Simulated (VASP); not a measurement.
# LaI (P6_3/mmc) in VASP: settings compared

LaI is run at these levels: PBEsol+D3(BJ), LDA; tasks: single point, relaxation of cell and atoms.

Everything below comes from runs of VASP 6.6.1. Logs are shortened: lines on timing, memory, paths and dates and some standing lists are left out, and cuts for length are marked.

## Step 1: The cell of the first run

It takes space group P6_3/mmc (No. 194, hexagonal). Conventional cell: a = 3.850 Å, b = 3.850 Å, c = 9.282 Å, α = 90.00°, β = 90.00°, γ = 120.00°. Within 4.2 Å of La (site symmetry -3m) lie 6 I at 3.21 Å and 6 La at 3.85 Å. I (site symmetry -6m2) has 6 La at 3.21 Å and 6 I at 3.85 Å within 4.2 Å.

## Step 2: Single point, PBEsol+D3(BJ)

File INCAR:

```
  PREC = Accurate
  ENCUT = 520
  EDIFF = 1E-6
  ISMEAR = 0
  SIGMA = 0.1
  LREAL = False
  LASPH = True
  NELM = 80
  ALGO = Normal
  ISIF = 2
  LWAVE = False
  LCHARG = False
  GGA = PS
  IVDW = 12
  NBANDS = 26
```

File KPOINTS:

```
regular mesh
0
Gamma
  6 6 3
```

File POSCAR:

```
LaI
1.0
    3.8503804811      0.0000000000      0.0000000000
   -1.9251902405      3.3345273108      0.0000000000
    0.0000000000      0.0000000000      9.2819060408
La I
2 2
Direct
    0.0000000000      0.0000000000      0.0000000000
    0.0000000000      0.0000000000      0.5000000000
    0.3333333333      0.6666666667      0.2500000000
    0.6666666667      0.3333333333      0.7500000000
```

Potentials or basis: VASP PAW PBE potentials, release 64 (La, I).

The run is started by

```bash
$ cat potpaw_PBE.64/La/POTCAR potpaw_PBE.64/I/POTCAR > POTCAR
$ mpirun -np 1 vasp_std > vasp.out
```

OUTCAR:

```text
PREC = Accurate
   ENCUT = 520
   EDIFF = 1E-6
   ISMEAR = 0
   LREAL = False
   LASPH = True
   NELM = 80
   ISIF = 2
   GGA = PS
   IVDW = 12
 IVDW          = 12

 ion  position               nearest neighbor table
   1  0.000  0.000  0.000-   3 3.21   4 3.21   3 3.21   4 3.21   4 3.21   3 3.21
   2  0.000  0.000  0.500-   3 3.21   4 3.21   3 3.21   4 3.21   4 3.21   3 3.21
   3  0.333  0.667  0.250-   1 3.21   2 3.21   1 3.21   2 3.21   1 3.21   2 3.21
   4  0.667  0.333  0.750-   1 3.21   2 3.21   1 3.21   2 3.21   1 3.21   2 3.21

  LATTYP: Found a hexagonal cell.
 ALAT       =     3.8503804811
 C/A-ratio  =     2.4106464507

  Lattice vectors:

 A1 = (   3.8503804811,   0.0000000000,   0.0000000000)
 A2 = (  -1.9251902405,   3.3345273108,   0.0000000000)
 A3 = (   0.0000000000,   0.0000000000,   9.2819060408)

Analysis of symmetry for initial positions (statically):
=====================================================================
 Subroutine PRICEL returns:
 Original cell was already a primitive cell.

 Routine SETGRP: Setting up the symmetry group for a
 hexagonal supercell.

 Subroutine GETGRP returns: Found 24 space group operations
 (whereof 12 operations were pure point group operations)
 out of a pool of 24 trial point group operations.

The static configuration has the point symmetry D_3d.
 The point group associated with its full space group is D_6h.

Analysis of symmetry for dynamics (positions and initial velocities):
=====================================================================
 Subroutine PRICEL returns:
 Original cell was already a primitive cell.

 Routine SETGRP: Setting up the symmetry group for a
 hexagonal supercell.

 Subroutine GETGRP returns: Found 24 space group operations
 (whereof 12 operations were pure point group operations)
 out of a pool of 24 trial point group operations.

The dynamic configuration has the point symmetry D_3d.
 The point group associated with its full space group is D_6h.

 Subroutine INISYM returns: Found 24 space group operations
 (whereof 12 operations are pure point group operations),
 and found     1 'primitive' translations

----------------------------------------------------------------------------------------

                                     Primitive cell

  volume of cell :     119.1722

  direct lattice vectors                    reciprocal lattice vectors
     3.850380481  0.000000000  0.000000000     0.259714593  0.149946290  0.000000000
    -1.925190241  3.334527311  0.000000000     0.000000000  0.299892581  0.000000000
     0.000000000  0.000000000  9.281906041     0.000000000  0.000000000  0.107736492

  length of vectors
     3.850380481  3.850380481  9.281906041     0.299892580  0.299892581  0.107736492

  position of ions in fractional coordinates (direct lattice)
     0.000000000  0.000000000  0.000000000
     0.000000000  0.000000000  0.500000000
     0.333333333  0.666666667  0.250000000
     0.666666667  0.333333333  0.750000000

  ion indices of the primitive-cell ions
   primitive index   ion index
                 1           1
                 2           2
                 3           3
                 4           4

----------------------------------------------------------------------------------------

 KPOINTS: regular mesh

Automatic generation of k-mesh.
 Grid dimensions read from file:
 generate k-points for:    6    6    3

 Generating k-lattice:

  Cartesian coordinates                     Fractional coordinates (reciprocal lattice)
     0.043285766  0.024991048  0.000000000     0.166666667  0.000000000  0.000000000
     0.000000000  0.049982097  0.000000000     0.000000000  0.166666667  0.000000000
     0.000000000  0.000000000  0.035912164     0.000000000  0.000000000  0.333333333

  Length of vectors
     0.049982097  0.049982097  0.035912164

  Shift w.r.t. Gamma in fractional coordinates (k-lattice)
     0.000000000  0.000000000  0.000000000

 Subroutine IBZKPT returns following result:
 ===========================================

 Found     14 irreducible k-points:

 Following reciprocal coordinates:
            Coordinates               Weight
  0.000000  0.000000  0.000000      1.000000
  0.166667  0.000000  0.000000      6.000000
  0.333333  0.000000  0.000000      6.000000
  0.500000 -0.000000  0.000000      3.000000
  0.166667  0.166667  0.000000      6.000000
  0.333333  0.166667  0.000000     12.000000
  0.333333  0.333333  0.000000      2.000000
  0.000000  0.000000  0.333333      2.000000
  0.166667  0.000000  0.333333     12.000000
  0.333333  0.000000  0.333333     12.000000
  0.500000 -0.000000  0.333333      6.000000
  0.166667  0.166667  0.333333     12.000000
  0.333333  0.166667  0.333333     24.000000
  0.333333  0.333333  0.333333      4.000000
   k-points           NKPTS =     14   k-points in BZ     NKDIM =     14   number of bands    NBANDS=     26
   number of dos      NEDOS =    301   number of ions     NIONS =      4
   total plane-waves  NPLWV =  63000
   dimension x,y,z NGX =    30 NGY =   30 NGZ =   70
   dimension x,y,z NGXF=    60 NGYF=   60 NGZF=  140
   ions per type =               2   2
   NGX,Y,Z   is equivalent  to a cutoff of  12.95, 12.95, 12.54 a.u.
   NGXF,Y,Z  is equivalent  to a cutoff of  25.91, 25.91, 25.08 a.u.
 SYSTEM =  unknown system
   PREC   = accura    normal or accurate (medium, high low for compatibility)
   ISTART =      0    job   : 0-new  1-cont  2-samecut
   ICHARG =      2    charge: 1-file 2-atom 10-const
   ISPIN  =      1    spin polarized calculation?
   LNONCOLLINEAR =      F non collinear calculations
   LSORBIT =      F    spin-orbit coupling
   LASPH  =      T    aspherical Exc in radial PAW
   ENCUT  =  520.0 eV  38.22 Ry    6.18 a.u.   7.16  7.16 17.26*2*pi/ulx,y,z
   NELM   =     80;   NELMIN=  2; NELMDL= -5     # of ELM steps
   EDIFF  = 0.1E-05   stopping-criterion for ELM
   LREAL  =      F    real-space projection
   EDIFFG = 0.1E-04   stopping-criterion for IOM
   NSW    =      0    number of steps for IOM
   IBRION =     -1    ionic relax: 0-MD 1-quasi-New 2-CG
   NFREE  =      0    steps in history (QN), initial steepest desc. (CG)
   ISIF   =      2    stress and relaxation
   ISYM   =      2    0-nonsym 1-usesym 2-fastsym
   POTIM  = 0.5000    time-step for ionic-motion
   TEBEG  =    0.0;   TEEND  =   0.0 temperature during run
   PSTRESS=    0.0 pullay stress
   NELECT =      36.0000    total number of electrons
   NUPDOWN=      -1.0000    fix difference up-down
   EMIN   =  10.00;   EMAX   =-10.00  energy-range for DOS
   EFERMI =   0.00;   METHOD = LEGACY
   ISMEAR =     0;   SIGMA  =   0.10  broadening in eV -4-tet -1-fermi 0-gaus
   EFERMI_NEDOS =   21; number of points for ismear=-14 and -15
   IALGO  =     38    algorithm
   IMIX   =      4    mixing-type and parameters
     AMIX     =   0.40;   BMIX     =  1.00
     AMIX_MAG =   1.60;   BMIX_MAG =  1.00
  volume/ion in A,a.u.               =      29.79       201.05
  Fermi-wavevector in a.u.,A,eV,Ry     =   1.098459  2.075787 16.416964  1.206613
  Thomas-Fermi vector in A             =   2.234837
   LORBIT       =      0    0 simple, 1 ext, 2 COOP (PROOUT), +10 PAW based schemes
   GGA     = PS    functional components
   LHFCALC =     F    Hartree Fock is set to
   AEXX    =    0.0000 exact exchange contribution
   IVDW    =    12    specifies the selected vdW correction
   LEPSILON=     F    determine dielectric tensor
   LRPA    =     F    only Hartree local field effects (RPA)
 non-spin polarized calculation
 Gauss-broadening in eV      SIGMA  =   0.10
  energy-cutoff  :      520.00
  volume of cell :      119.17
 maximum number of plane-waves:      3237
 NGX is ok and might be reduce to    30
   NGX = 15   NGY = 15   NGZ = 35

 number of electron      36.0000000 magnetization

 Free energy of the ion-electron system (eV)
  ---------------------------------------------------
  ext. energy  EPLUGINS =         0.00000000
  ---------------------------------------------------
  free energy    TOTEN  =       -18.84017591 eV

  energy without entropy =      -18.82810703  energy(sigma->0) =      -18.83414147

 E-fermi :   9.8008     XC(G=0): -10.2659

 val. band max:        9.5513158344   @ k =   0.1667   0.1667   0.0000
 cond. band min:       9.8317759446   @ k =   0.3333   0.3333   0.3333
 fundamental gap:      0.2804601102
 Fermi energy:         9.8007863526

 k-point     1 :       0.0000    0.0000    0.0000
  band No.  band energies     occupation
      1     -23.3581      2.00000
      2     -23.3470      2.00000
      3      -8.3216      2.00000
      4      -7.4073      2.00000
      5      -6.6437      2.00000
      6      -6.6437      2.00000
[... 18 lines left out ...]
     25      11.1833      0.00000
     26      11.3143      0.00000

 k-point     2 :       0.1667    0.0000    0.0000
  band No.  band energies     occupation
      1     -23.3318      2.00000
      2     -23.3215      2.00000
      3      -8.1486      2.00000
      4      -7.3484      2.00000
      5      -7.0808      2.00000
      6      -6.8904      2.00000
[... 18 lines left out ...]
     25      11.3198      0.00000
     26      11.3235      0.00000

 k-point     3 :       0.3333    0.0000    0.0000
  band No.  band energies     occupation
      1     -23.2784      2.00000
      2     -23.2698      2.00000
      3      -7.8142      2.00000
      4      -7.5730      2.00000
      5      -7.3781      2.00000
      6      -7.2225      2.00000
[... 282 lines left out ...]
 k-point    13 :       0.3333    0.1667    0.3333
  band No.  band energies     occupation
      1     -23.2494      2.00000
      2     -23.2456      2.00000
      3      -7.7293      2.00000
      4      -7.5895      2.00000
      5      -7.3665      2.00000
      6      -7.2357      2.00000
[... 18 lines left out ...]
     25      11.3988      0.00000
     26      11.5568      0.00000

 k-point    14 :       0.3333    0.3333    0.3333
  band No.  band energies     occupation
      1     -23.2360      2.00000
      2     -23.2324      2.00000
      3      -7.5184      2.00000
      4      -7.5184      2.00000
      5      -7.3282      2.00000
      6      -7.3282      2.00000
[... 18 lines left out ...]
     25      11.5361      0.00000
     26      11.5690      0.00000

------------------------ aborting loop because EDIFF is reached ----------------------------------------

 Edisp (eV)   -2.05984

 E8    (eV) :    -1.5063

  FORCE on cell =-STRESS in cart. coord.  units (eV):
  Direction    XX          YY          ZZ          XY          YZ          ZX
  --------------------------------------------------------------------------------------
  -------------------------------------------------------------------------------------
  Total       0.00762     0.00762    -0.08711     0.00000     0.00000     0.00000
  in kB       0.10240     0.10240    -1.17110     0.00000     0.00000     0.00000
  external pressure =       -0.32 kB  Pullay stress =        0.00 kB

 VOLUME and BASIS-vectors are now :
 -----------------------------------------------------------------------------
  energy-cutoff  :      520.00
  volume of cell :      119.17
      direct lattice vectors                 reciprocal lattice vectors
     3.850380481  0.000000000  0.000000000     0.259714593  0.149946290  0.000000000
    -1.925190241  3.334527311  0.000000000     0.000000000  0.299892581  0.000000000
     0.000000000  0.000000000  9.281906041     0.000000000  0.000000000  0.107736492

 POSITION                                       TOTAL-FORCE (eV/Angst)
 -----------------------------------------------------------------------------------
      0.00000      0.00000      0.00000        -0.000000      0.000000      0.000000
      0.00000      0.00000      4.64095        -0.000000      0.000000      0.000000
     -0.00000      2.22302      2.32048        -0.000000     -0.000000     -0.000000
      1.92519      1.11151      6.96143         0.000000      0.000000      0.000000
 -----------------------------------------------------------------------------------
    total drift:                               -0.000000      0.000000     -0.000000

  FREE ENERGIE OF THE ION-ELECTRON SYSTEM (eV)
  ---------------------------------------------------
  free  energy   TOTEN  =       -20.9000184163 eV

  energy  without entropy=      -20.8879495436  energy(sigma->0) =      -20.89398398
```

Wall time 2 min (1 thread of AMD EPYC 7R13, shared host); peak memory 0.27 GiB.

Results:

| Property | Result |
| --- | --- |
| Free energy | -20.9000 eV |
| Pressure | 0.0 GPa |
| Band gap on the k mesh | zero (bands 18 and 19 overlap by 0.34 eV) |
| Dispersion energy per atom | -0.515 eV |

Levels at points of the mesh, in eV from the Fermi level:
```csv
k point,band 14,band 15,band 16,band 17,band 18,band 19,band 20,band 21,band 22,band 23
"(0.00, 0.00, 0.00)",-3.70,-3.13,-3.13,-2.11,0.08,0.67,0.67,0.76,1.21,1.27
"(0.50, 0.00, 0.00)",-4.58,-4.46,-3.83,-1.74,-1.43,0.95,1.41,1.43,1.47,1.50
```

Caveat: the PAW data sets were made with another functional, which shifts forces and pressure a little; spin-orbit coupling is left out, which moves the levels of the heavy elements.

(Continued in part 2 of 2.)

The gap in the log of VASP goes by the Fermi energy; the results here count the filled bands.